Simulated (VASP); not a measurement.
# KNaICl (P4mm) in VASP: further runs

KNaICl is run at these levels: PBEsol; tasks: single point.

Program: VASP 6.6.1. These are calculated values, not measurements. Logs are shortened: lines on timing, memory, paths and dates and some standing lists are left out, and cuts for length are marked.

### Step 1. The cell of the first run

The structure is tetragonal, space group P4mm (No. 99). Conventional cell: a = 4.249 Å, b = 4.249 Å, c = 6.685 Å, α = 90.00°, β = 90.00°, γ = 90.00°. Within 4.0 Å of K (site symmetry 4mm) lie 4 Cl at 3.01 Å and 2 I at 3.33 to 3.35 Å. Na (site symmetry 4mm) has 2 Cl at 2.91 to 3.78 Å and 4 I at 3.02 Å within 3.8 Å. Within 4.0 Å of I (site symmetry 4mm) lie 4 Na at 3.02 Å and 2 K at 3.33 to 3.35 Å. Within 3.8 Å of Cl (site symmetry 4mm) lie 2 Na at 2.91 to 3.78 Å and 4 K at 3.01 Å.

### Step 2. Single point, PBEsol (atoms displaced along a vibrational mode, the cell strained)

The input, INCAR:

```
SYSTEM = KNaICl
  PREC = Accurate
  ENCUT = 500
  EDIFF = 1E-6
  ISMEAR = 0
  SIGMA = 0.05
  LREAL = .FALSE.
  LASPH = .TRUE.
  NELM = 120
  ALGO = Normal
  ISIF = 2
  LWAVE = .FALSE.
  LCHARG = .FALSE.
  GGA = PS
  NBANDS = 23
  GGA_COMPAT = .FALSE.
```

The input, KPOINTS:

```
Automatic mesh
0
G
  4 4 2
  0 0 0
```

The input, POSCAR:

```
KNaICl
1.0
    4.2490579299      0.0000000000      0.0000000000
    0.0000000000      4.2490579299      0.0000000000
    0.0000000000      0.0000000000      6.6848318089
K Na I Cl
1 1 1 1
Direct
    0.5000000000      0.5000000000      0.4998769089
    0.0000000000      0.0000000000     -0.0418858706
    0.5000000000      0.5000000000      0.0010498933
    0.0000000000      0.0000000000      0.5235408461
```

Potentials or basis: VASP PAW PBE potentials, release 64 (K_sv, Na_pv, I, Cl).

The run is started by

```sh
$ cat potpaw_PBE.64/K_sv/POTCAR potpaw_PBE.64/Na_pv/POTCAR potpaw_PBE.64/I/POTCAR potpaw_PBE.64/Cl/POTCAR > POTCAR
$ mpirun -np 1 vasp_std > vasp.out
```

OUTCAR:

```text
SYSTEM = KNaICl
   PREC = Accurate
   ENCUT = 500
   EDIFF = 1E-6
   ISMEAR = 0
   LREAL = .FALSE.
   LASPH = .TRUE.
   NELM = 120
   ISIF = 2
   GGA = PS

 ion  position               nearest neighbor table
   1  0.500  0.500  0.500-   4 3.01   4 3.01   4 3.01   4 3.01   3 3.33   3 3.35
   2  0.000  0.000  0.958-   3 3.02   3 3.02   3 3.02   3 3.02
   3  0.500  0.500  0.001-   2 3.02   2 3.02   2 3.02   2 3.02   1 3.33   1 3.35
   4  0.000  0.000  0.524-   1 3.01   1 3.01   1 3.01   1 3.01

  LATTYP: Found a simple tetragonal cell.
 ALAT       =     4.2490579299
 C/A-ratio  =     1.5732503344

  Lattice vectors:

 A1 = (   4.2490579299,   0.0000000000,   0.0000000000)
 A2 = (   0.0000000000,   4.2490579299,   0.0000000000)
 A3 = (   0.0000000000,   0.0000000000,   6.6848318089)

Analysis of symmetry for initial positions (statically):
=====================================================================
 Subroutine PRICEL returns:
 Original cell was already a primitive cell.

 Routine SETGRP: Setting up the symmetry group for a
 simple tetragonal supercell.

 Subroutine GETGRP returns: Found  8 space group operations
 (whereof  8 operations were pure point group operations)
 out of a pool of 16 trial point group operations.

The static configuration has the point symmetry C_4v.

Analysis of symmetry for dynamics (positions and initial velocities):
=====================================================================
 Subroutine PRICEL returns:
 Original cell was already a primitive cell.

 Routine SETGRP: Setting up the symmetry group for a
 simple tetragonal supercell.

 Subroutine GETGRP returns: Found  8 space group operations
 (whereof  8 operations were pure point group operations)
 out of a pool of 16 trial point group operations.

The dynamic configuration has the point symmetry C_4v.

 Subroutine INISYM returns: Found  8 space group operations
 (whereof  8 operations are pure point group operations),
 and found     1 'primitive' translations

----------------------------------------------------------------------------------------

                                     Primitive cell

  volume of cell :     120.6913

  direct lattice vectors                    reciprocal lattice vectors
     4.249057930  0.000000000  0.000000000     0.235346285  0.000000000  0.000000000
     0.000000000  4.249057930  0.000000000     0.000000000  0.235346285  0.000000000
     0.000000000  0.000000000  6.684831809     0.000000000  0.000000000  0.149592395
[... 75 lines left out ...]
   EDIFF  = 0.1E-05   stopping-criterion for ELM
   LREAL  =      F    real-space projection
   EDIFFG = 0.1E-04   stopping-criterion for IOM
   NSW    =      0    number of steps for IOM
   IBRION =     -1    ionic relax: 0-MD 1-quasi-New 2-CG
   NFREE  =      0    steps in history (QN), initial steepest desc. (CG)
   ISIF   =      2    stress and relaxation
   ISYM   =      2    0-nonsym 1-usesym 2-fastsym
   POTIM  = 0.5000    time-step for ionic-motion
   TEBEG  =    0.0;   TEEND  =   0.0 temperature during run
   PSTRESS=    0.0 pullay stress
   NELECT =      30.0000    total number of electrons
   NUPDOWN=      -1.0000    fix difference up-down
   EMIN   =  10.00;   EMAX   =-10.00  energy-range for DOS
   EFERMI =   0.00;   METHOD = LEGACY
   ISMEAR =     0;   SIGMA  =   0.05  broadening in eV -4-tet -1-fermi 0-gaus
   EFERMI_NEDOS =   21; number of points for ismear=-14 and -15
   IALGO  =     38    algorithm
   IMIX   =      4    mixing-type and parameters
     AMIX     =   0.40;   BMIX     =  1.00
     AMIX_MAG =   1.60;   BMIX_MAG =  1.00
  volume/ion in A,a.u.               =      30.17       203.62
  Fermi-wavevector in a.u.,A,eV,Ry     =   1.029335  1.945161 14.415782  1.059530
  Thomas-Fermi vector in A             =   2.163377
   LORBIT       =      0    0 simple, 1 ext, 2 COOP (PROOUT), +10 PAW based schemes
   GGA     = PS    functional components
   LHFCALC =     F    Hartree Fock is set to
   AEXX    =    0.0000 exact exchange contribution
   IVDW    =     0    specifies the selected vdW correction
   LEPSILON=     F    determine dielectric tensor
   LRPA    =     F    only Hartree local field effects (RPA)
 non-spin polarized calculation
 Gauss-broadening in eV      SIGMA  =   0.05
  energy-cutoff  :      500.00
  volume of cell :      120.69
 maximum number of plane-waves:      3096
 NGX is ok and might be reduce to    32
   NGX = 15   NGY = 15   NGZ = 25

 number of electron      29.9999987 magnetization

 Free energy of the ion-electron system (eV)
  ---------------------------------------------------
  ext. energy  EPLUGINS =         0.00000000
  ---------------------------------------------------
  free energy    TOTEN  =       -12.46777073 eV

  energy without entropy =      -12.46777073  energy(sigma->0) =      -12.46777073

 E-fermi :   0.2964     XC(G=0):  -8.0712

 val. band max:        0.0813580154   @ k =   0.5000   0.0000   0.0000
 cond. band min:       4.2744196476   @ k =   0.0000   0.0000   0.0000
 fundamental gap:      4.1930616322
 Fermi energy:         0.2964250020

 k-point     1 :       0.0000    0.0000    0.0000
  band No.  band energies     occupation
      1     -27.4143      2.00000
      2     -21.8280      2.00000
      3     -21.8280      2.00000
      4     -21.8168      2.00000
      5     -12.6313      2.00000
      6     -11.1066      2.00000
[... 301 lines left out ...]
     22       9.4608      0.00000
     23      10.2849      0.00000

------------------------ aborting loop because EDIFF is reached ----------------------------------------

  FORCE on cell =-STRESS in cart. coord.  units (eV):
  Direction    XX          YY          ZZ          XY          YZ          ZX
  --------------------------------------------------------------------------------------
  -------------------------------------------------------------------------------------
  Total        2.0237821      2.0237821      0.7256580      0.0000000      0.0000000     -0.0000000
  in kB       26.8657236     26.8657236      9.6331153      0.0000000      0.0000000     -0.0000000
  external PRESSURE =      21.1215208 kB  Pullay stress =       0.0000000 kB

 VOLUME and BASIS-vectors are now :
 -----------------------------------------------------------------------------
  energy-cutoff  :      500.00
  volume of cell :      120.69
      direct lattice vectors                 reciprocal lattice vectors
     4.249057930  0.000000000  0.000000000     0.235346285  0.000000000  0.000000000
     0.000000000  4.249057930  0.000000000     0.000000000  0.235346285  0.000000000
     0.000000000  0.000000000  6.684831809     0.000000000  0.000000000  0.149592395

 POSITION                                       TOTAL-FORCE (eV/Angst)
 -----------------------------------------------------------------------------------
      2.12453      2.12453      3.34159         0.000000     -0.000000     -0.038286
      0.00000      0.00000      6.40483         0.000000     -0.000000     -0.159889
      2.12453      2.12453      0.00702         0.000000      0.000000      0.082923
      0.00000      0.00000      3.49978         0.000000     -0.000000      0.115253
 -----------------------------------------------------------------------------------
    total drift:                                0.000000     -0.000000     -0.001141

  FREE ENERGIE OF THE ION-ELECTRON SYSTEM (eV)
  ---------------------------------------------------
  free  energy   TOTEN  =       -12.4677707321 eV

  energy  without entropy=      -12.4677707320  energy(sigma->0) =      -12.46777073
```

OSZICAR:

```text
N       E                     dE             d eps       ncg     rms          rms(c)
DAV:   1     0.231285702356E+03    0.23129E+03   -0.12292E+04   552   0.119E+03
DAV:   2     0.829657339632E+01   -0.22299E+03   -0.21022E+03   604   0.307E+02
DAV:   3    -0.122831754530E+02   -0.20580E+02   -0.20445E+02   898   0.889E+01
DAV:   4    -0.128378157857E+02   -0.55464E+00   -0.55331E+00   794   0.138E+01
DAV:   5    -0.128548993753E+02   -0.17084E-01   -0.17082E-01   805   0.180E+00    0.470E+00
DAV:   6    -0.125114141419E+02    0.34349E+00   -0.56481E-01   664   0.369E+00    0.347E+00
DAV:   7    -0.124668145551E+02    0.44600E-01   -0.24185E-01   761   0.248E+00    0.173E+00
DAV:   8    -0.124680669315E+02   -0.12524E-02   -0.36883E-02   729   0.116E+00    0.284E-01
DAV:   9    -0.124678007227E+02    0.26621E-03   -0.28328E-03   749   0.294E-01    0.129E-01
DAV:  10    -0.124677711018E+02    0.29621E-04   -0.13181E-03   723   0.252E-01    0.280E-02
DAV:  11    -0.124677701396E+02    0.96222E-06   -0.39961E-04   740   0.103E-01    0.391E-02
DAV:  12    -0.124677711388E+02   -0.99922E-06   -0.26173E-05   765   0.273E-02    0.270E-02
DAV:  13    -0.124677705467E+02    0.59208E-06   -0.11334E-05   713   0.171E-02    0.752E-03
DAV:  14    -0.124677707321E+02   -0.18535E-06   -0.17317E-06   605   0.835E-03
   1 F= -.12467771E+02 E0= -.12467771E+02  d E =-.170828E-10
```

stdout:

```text
POSCAR found type information on POSCAR K NaI Cl
 POSCAR found :  4 types and       4 ions
 scaLAPACK will be used
 -----------------------------------------------------------------------------
|                                                                             |
|                                                                             |
|     You enforced a specific xc type in the INCAR file but a different       |
|     I HOPE YOU KNOW WHAT YOU ARE DOING!                                     |
|                                                                             |
 -----------------------------------------------------------------------------

 LDA part: xc-table for (Slater+PW92), standard interpolation
 POSCAR, INCAR and KPOINTS ok, starting setup
 FFT: planning ... GRIDC
 FFT: planning ... GRID_SOFT
 FFT: planning ... GRID
 WAVECAR not read
 entering main loop
```

Wall time 17 s (1 thread of Intel Xeon 8481C, shared host); peak memory 0.23 GiB.

What came out:

```
Free energy            : -12.4678 eV
Pressure               : 2.1 GPa
Largest force          : 0.160 eV/Å
Band gap on the k mesh : 4.19 eV (least direct gap 4.28 eV)
```

Forces in eV/Å, atoms in the order of the input:
```
K    0.000  0.000 -0.038
Na   0.000  0.000 -0.160
I    0.000  0.000  0.083
Cl   0.000  0.000  0.115
```

Caveat: the k points lie up to 0.47 Å⁻¹ apart; the cell differs from its parent crystal (atoms displaced along a vibrational mode, the cell strained); the PAW data sets were made with another functional, which shifts forces and pressure a little; spin-orbit coupling is left out, which moves the levels of the heavy elements. A k mesh can miss the band edges.

### Step 3. Single point, PBEsol (atoms displaced along a vibrational mode, the cell strained)

The input, INCAR:

```
SYSTEM = KNaICl
ALGO = Normal
EDIFF = 1E-6
ENCUT = 500
GGA = PS
GGA_COMPAT = .False.
ISIF = 2
ISMEAR = 0
LASPH = .True.
LCHARG = .False.
LREAL = .False.
LWAVE = .False.
NBANDS = 23
NELM = 120
PREC = Accurate
SIGMA = 0.05
```

The input, KPOINTS:

```
k-points
0
Gamma
  4 4 2
  0 0 0
```

The input, POSCAR:

```
KNaICl
1.0
    4.3079250866      0.0000000000      0.0000000000
    0.0000000000      4.3079250866      0.0000000000
    0.0000000000      0.0000000000      6.6848318089
K Na I Cl
1 1 1 1
Direct
    0.5000000000      0.5000000000      0.4997538178
    0.0000000000      0.0000000000     -0.0837717412
    0.5000000000      0.5000000000      0.0020997867
    0.0000000000      0.0000000000      0.5470816923
```

Potentials or basis: VASP PAW PBE potentials, release 64 (K_sv, Na_pv, I, Cl).

The run is started by

```sh
$ cat potpaw_PBE.64/K_sv/POTCAR potpaw_PBE.64/Na_pv/POTCAR potpaw_PBE.64/I/POTCAR potpaw_PBE.64/Cl/POTCAR > POTCAR
$ mpirun -np 1 vasp_std > vasp.out
```

Run time: 27 s. Hardware: 1 thread of Intel Xeon 8481C, shared host; peak memory 0.23 GiB.

It converged, with:

```yaml
Free_energy: -12.4787 eV
Pressure: 2.1 GPa
Largest_force: 0.583 eV/Å
Band_gap_on_the_k_mesh: 4.06 eV (least direct gap 4.17 eV)
```

Forces on the atoms (eV/Å):
```
K    0.000  0.000 -0.058
Na   0.000  0.000  0.562
I    0.000  0.000  0.078
Cl   0.000  0.000 -0.583
```

Stress tensor (GPa, compression positive):
```
1.42 0.00 0.00
0.00 1.42 0.00
0.00 0.00 3.57
```

Levels at points of the mesh, in eV from the valence-band top:
| k point | band 13 | band 14 | band 15 | band 16 | band 17 | band 18 |
| --- | --- | --- | --- | --- | --- | --- |
| (0.00, 0.00, 0.00) | -0.46 | -0.11 | -0.11 | 4.06 | 5.59 | 6.06 |
| (0.50, 0.00, 0.00) | -1.29 | -0.62 | 0.00 | 5.92 | 6.28 | 7.33 |
| (0.50, 0.50, 0.00) | -1.11 | -1.11 | -0.38 | 4.89 | 5.50 | 5.50 |
| (0.00, 0.00, 0.50) | -1.06 | -0.16 | -0.16 | 5.05 | 6.02 | 6.07 |
| (0.50, 0.00, 0.50) | -1.03 | -0.72 | -0.02 | 5.45 | 5.97 | 7.99 |
| (0.50, 0.50, 0.50) | -1.30 | -1.30 | -0.73 | 5.39 | 7.06 | 7.06 |

Caveat: the k points lie up to 0.47 Å⁻¹ apart; the cell differs from its parent crystal (atoms displaced along a vibrational mode, the cell strained); the PAW data sets were made with another functional, which shifts forces and pressure a little; spin-orbit coupling is left out, which moves the levels of the heavy elements. A k mesh can miss the band edges.
